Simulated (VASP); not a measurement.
# Relaxed cell of SnS2: a test of cutoff and mesh, part 2 of 2

How far does the relaxed cell of SnS2 depend on cutoff and k mesh? The starting structure is a cell with measured lattice constants from the literature and the atomic positions of a computed structure of the Materials Project. The first relaxation on each setting starts from this cell expanded by 3 % in volume.

VASP 6.6.1.

Results so far: reference 23.33 Å³ an atom; a cutoff of 260 eV 22.24 Å³ an atom; a 4×4×2 mesh 22.90 Å³ an atom.

**5. Relaxation with a cutoff of 600 eV**

Level of this step: PBEsol; plane waves and PAW (Sn_d, S) (VASP).

Against step 2 the input has ENCUT = 600.

Contents of INCAR:

```
SYSTEM = SnS2
PREC = Accurate
ENCUT = 600
EDIFF = 1E-06
NELM = 100
ISMEAR = 0
SIGMA = 0.03
LREAL = .FALSE.
ALGO = Normal
GGA = PS
NBANDS = 19
LORBIT = 11
LWAVE = .FALSE.
LCHARG = .FALSE.
KPAR = 4
IBRION = 2
NSW = 50
ISIF = 3
EDIFFG = -0.006
```

Contents of POSCAR:

```
SnS2
1.0
    3.6816973044      0.0000000000      0.0000000000
   -1.8408486522      3.1884433946      0.0000000000
    0.0000000000      0.0000000000      5.9517542901
Sn S
1 2
Direct
    0.0000000000      0.0000000000      0.0000000000
    0.6666666667      0.3333333333      0.7653465300
    0.3333333333      0.6666666667      0.2346534700
```

Contents of KPOINTS:

```
Automatic mesh
0
Gamma
8 8 4
0 0 0
```

The projector-augmented-wave data sets are Sn_d and S (PBE family, release 64).

Started as:

```console
$ mpirun -np 4 vasp_std
```

The program printed:

```text
[... set-up lines as in an earlier step ...]
 entering main loop
       N       E                     dE             d eps       ncg     rms          rms(c)
DAV:   1     0.226938722572E+03    0.22694E+03   -0.13653E+04  1359   0.177E+03
DAV:   2     0.130777093411E+02   -0.21386E+03   -0.20643E+03  1404   0.442E+02
DAV:   3    -0.136524351826E+02   -0.26730E+02   -0.26174E+02  1659   0.129E+02
DAV:   4    -0.146886673144E+02   -0.10362E+01   -0.10337E+01  1631   0.262E+01
[...]
DAV:  12    -0.142169530491E+02   -0.23055E-05   -0.25630E-06  1672   0.116E-02    0.112E-02
DAV:  13    -0.142169544714E+02   -0.14223E-05   -0.23250E-06  1249   0.110E-02    0.282E-03
DAV:  14    -0.142169544695E+02    0.19163E-08   -0.13671E-07   933   0.275E-03
   1 F= -.14216954E+02 E0= -.14216954E+02  d E =-.142170E+02
[... from here on, the cycles between the ionic steps are left out ...]
   2 F= -.14243123E+02 E0= -.14243123E+02  d E =-.261687E-01
   3 F= -.14255493E+02 E0= -.14255493E+02  d E =-.385382E-01
   5 F= -.14268303E+02 E0= -.14268303E+02  d E =-.128104E-01
   7 F= -.14268361E+02 E0= -.14268361E+02  d E =-.582559E-04
   9 F= -.14268394E+02 E0= -.14268394E+02  d E =-.908171E-04
  11 F= -.14268392E+02 E0= -.14268392E+02  d E =-.883282E-04
  13 F= -.14268393E+02 E0= -.14268393E+02  d E =-.899690E-04
  15 F= -.14268456E+02 E0= -.14268456E+02  d E =-.629971E-04
  17 F= -.14268484E+02 E0= -.14268484E+02  d E =-.911146E-04
  19 F= -.14268532E+02 E0= -.14268532E+02  d E =-.983971E-05
  21 F= -.14268602E+02 E0= -.14268602E+02  d E =-.794156E-04
  23 F= -.14268667E+02 E0= -.14268667E+02  d E =-.144832E-03
  25 F= -.14268667E+02 E0= -.14268667E+02  d E =-.144799E-03
  26 F= -.14268682E+02 E0= -.14268682E+02  d E =-.148375E-04
  27 F= -.14268704E+02 E0= -.14268704E+02  d E =-.373055E-04
[...]
reached required accuracy - stopping structural energy minimisation
```

The job ended after 2 min (4 MPI ranks of AMD EPYC 9R45, shared host; peak memory 1 GiB).

Parts of OUTCAR (step 5):

```text
  Total       -0.0163389     -0.0163389      0.0007714     -0.0000000      0.0000000      0.0000000
  in kB       -0.3735677     -0.3735677      0.0176381     -0.0000000      0.0000000      0.0000000
  external PRESSURE =      -0.2431658 kB  Pullay stress =       0.0000000 kB

 POSITION                                       TOTAL-FORCE (eV/Angst)
 -----------------------------------------------------------------------------------
     -0.00000      0.00000      0.00000        -0.000000     -0.000000      0.000000
      1.82597      1.05423      4.59372        -0.000000      0.000000     -0.000815
     -0.00000      2.10845      1.47343         0.000000     -0.000000      0.000815
 -----------------------------------------------------------------------------------
    total drift:                                0.000000     -0.000000      0.000000

  FREE ENERGIE OF THE ION-ELECTRON SYSTEM (eV)
  ---------------------------------------------------
  free  energy   TOTEN  =       -14.2687044723 eV

  energy  without entropy=      -14.2687044723  energy(sigma->0) =      -14.26870447

[... 2 parts as in an earlier step ...]

[... 2 further parts left out ...]
[key lines of the parts left out:]
E-fermi :   4.3638
```

With a cutoff of 600 eV the cell ends at 23.358 Å³ an atom, +0.10 % from the reference; the bulk modulus is 11.4 GPa against 9.5 GPa.

**6. Relaxation with a 10×10×6 mesh**

Against step 2 the input has a 10×10×6 mesh.

Changes to INCAR since step 5:

```diff
@@ -2,3 +2,3 @@
 PREC = Accurate
-ENCUT = 600
+ENCUT = 450
 EDIFF = 1E-06
```

POSCAR is that of step 5.

Contents of KPOINTS:

```
Automatic mesh
0
Gamma
10 10 6
0 0 0
```

Started as:

```console
$ mpirun -np 4 vasp_std
```

The program printed:

```text
[... set-up lines as in an earlier step ...]
 entering main loop
       N       E                     dE             d eps       ncg     rms          rms(c)
DAV:   1     0.200293944416E+03    0.20029E+03   -0.11543E+04  2815   0.149E+03
DAV:   2     0.816772161483E+01   -0.19213E+03   -0.18545E+03  2964   0.380E+02
DAV:   3    -0.139097461916E+02   -0.22077E+02   -0.21675E+02  3328   0.117E+02
DAV:   4    -0.146963928816E+02   -0.78665E+00   -0.78498E+00  3487   0.235E+01
[...]
DAV:  12    -0.142169628622E+02   -0.23778E-05   -0.26105E-06  3465   0.117E-02    0.111E-02
DAV:  13    -0.142169642688E+02   -0.14066E-05   -0.23094E-06  2522   0.110E-02    0.280E-03
DAV:  14    -0.142169642731E+02   -0.42510E-08   -0.13685E-07  1921   0.274E-03
   1 F= -.14216964E+02 E0= -.14216964E+02  d E =-.142170E+02
[... from here on, the cycles between the ionic steps are left out ...]
   2 F= -.14243549E+02 E0= -.14243549E+02  d E =-.265849E-01
   3 F= -.14255550E+02 E0= -.14255550E+02  d E =-.385853E-01
   4 F= -.14267751E+02 E0= -.14267751E+02  d E =-.122009E-01
   5 F= -.14268533E+02 E0= -.14268533E+02  d E =-.129837E-01
   6 F= -.14268533E+02 E0= -.14268533E+02  d E =-.129837E-01
   7 F= -.14268598E+02 E0= -.14268598E+02  d E =-.645082E-04
   8 F= -.14268627E+02 E0= -.14268627E+02  d E =-.938078E-04
   9 F= -.14268627E+02 E0= -.14268627E+02  d E =-.940435E-04
  10 F= -.14268627E+02 E0= -.14268627E+02  d E =-.938923E-04
  11 F= -.14268653E+02 E0= -.14268653E+02  d E =-.258674E-04
  12 F= -.14268715E+02 E0= -.14268715E+02  d E =-.882802E-04
  13 F= -.14268793E+02 E0= -.14268793E+02  d E =-.166200E-03
  14 F= -.14268721E+02 E0= -.14268721E+02  d E =-.941268E-04
  15 F= -.14268807E+02 E0= -.14268807E+02  d E =-.180298E-03
  16 F= -.14268824E+02 E0= -.14268824E+02  d E =-.167889E-04
  17 F= -.14268867E+02 E0= -.14268867E+02  d E =-.597693E-04
  18 F= -.14268942E+02 E0= -.14268942E+02  d E =-.134739E-03
  19 F= -.14268856E+02 E0= -.14268856E+02  d E =-.480993E-04
  20 F= -.14268951E+02 E0= -.14268951E+02  d E =-.143410E-03
  21 F= -.14268995E+02 E0= -.14268995E+02  d E =-.443841E-04
  22 F= -.14269029E+02 E0= -.14269029E+02  d E =-.777861E-04
  23 F= -.14268998E+02 E0= -.14268998E+02  d E =-.469161E-04
[...]
reached required accuracy - stopping structural energy minimisation
```

It took 2.5 min on 4 MPI ranks; peak memory 0.94 GiB.

From OUTCAR (step 6):

```text
  Total        0.0019658      0.0019658     -0.0115600     -0.0000000     -0.0000000      0.0000000
  in kB        0.0451197      0.0451197     -0.2653289     -0.0000000     -0.0000000      0.0000000
  external PRESSURE =      -0.0583631 kB  Pullay stress =       0.0000000 kB

 POSITION                                       TOTAL-FORCE (eV/Angst)
 -----------------------------------------------------------------------------------
      0.00000      0.00000      0.00000        -0.000000      0.000000      0.000000
      1.82479      1.05354      4.57683        -0.000000      0.000000      0.004026
     -0.00000      2.10708      1.47475         0.000000     -0.000000     -0.004026
 -----------------------------------------------------------------------------------
    total drift:                               -0.000000      0.000000     -0.000000

  FREE ENERGIE OF THE ION-ELECTRON SYSTEM (eV)
  ---------------------------------------------------
  free  energy   TOTEN  =       -14.2689977898 eV

  energy  without entropy=      -14.2689977898  energy(sigma->0) =      -14.26899779

[... 1 part as in an earlier step ...]

[... 3 further parts left out ...]
[key lines of the parts left out:]
E-fermi :   4.4081
```

With a 10×10×6 mesh the cell ends at 23.268 Å³ an atom, -0.28 % from the reference, a by +0.0 % and c by -0.3 %; the bulk modulus is 9.8 GPa against 9.5 GPa.

**7. Comparison**

```csv
run,volume (Å³/atom),change (%),bulk modulus (GPa),pressure left (GPa),core minutes
reference,23.334,-,9.5,0.0,5.47
a cutoff of 260 eV,22.241,-4.69,23.6,0.02,2.85
a 4×4×2 mesh,22.903,-1.85,19.5,0.0,2.76
a cutoff of 600 eV,23.358,0.1,11.4,-0.02,8.07
a 10×10×6 mesh,23.268,-0.28,9.8,-0.01,9.87
```

Core minutes are wall time times ranks, summed over the relaxations behind a row (those for a bulk modulus apart), on shared hosts.

**8. What came out**

| Item | Value |
| --- | --- |
| volume of the reference | 23.33 Å³/atom |
| volume against the reference, a cutoff of 260 eV | -4.69 % |
| volume against the reference, a 4×4×2 mesh | -1.85 % |
| volume against the reference, a cutoff of 600 eV | +0.10 % |
| volume against the reference, a 10×10×6 mesh | -0.28 % |

**Reading.** The volume moves most with a cutoff of 260 eV: -4.69 %, a by -0.2 % and c by -4.3 % against the reference (450 eV, 8×8×4 mesh). On finer settings it changes by +0.10 % with a cutoff of 600 eV and -0.28 % with a 10×10×6 mesh. The relaxations stop with up to 0.02 GPa left, which at the bulk modulus found here is 0.26 % of the volume, and more along a soft axis. The bonds form layers, and no dispersion term is on, so the spacing between them is unreliable throughout. A cell that shrinks at the lower cutoff is the usual mark of Pulay stress, the error that a plane-wave basis makes when it is kept while the volume changes. The bulk modulus is more sensitive: it changes by +149.2 % with a cutoff of 260 eV. Further runs on this material are not shown.

[Lines on the potential files, build, host, timing and source positions are cut from VASP's logs without a mark.]

[Logs are printed without paths, hosts, clocks, repeated set-up lines and the standing remarks that a program may print on its own settings, such as how far it seeks lower states.]

[Hosts, paths, dates, database ids (printed as entryN), source tags and the programs' standing remarks are cut or masked in the printed files.]
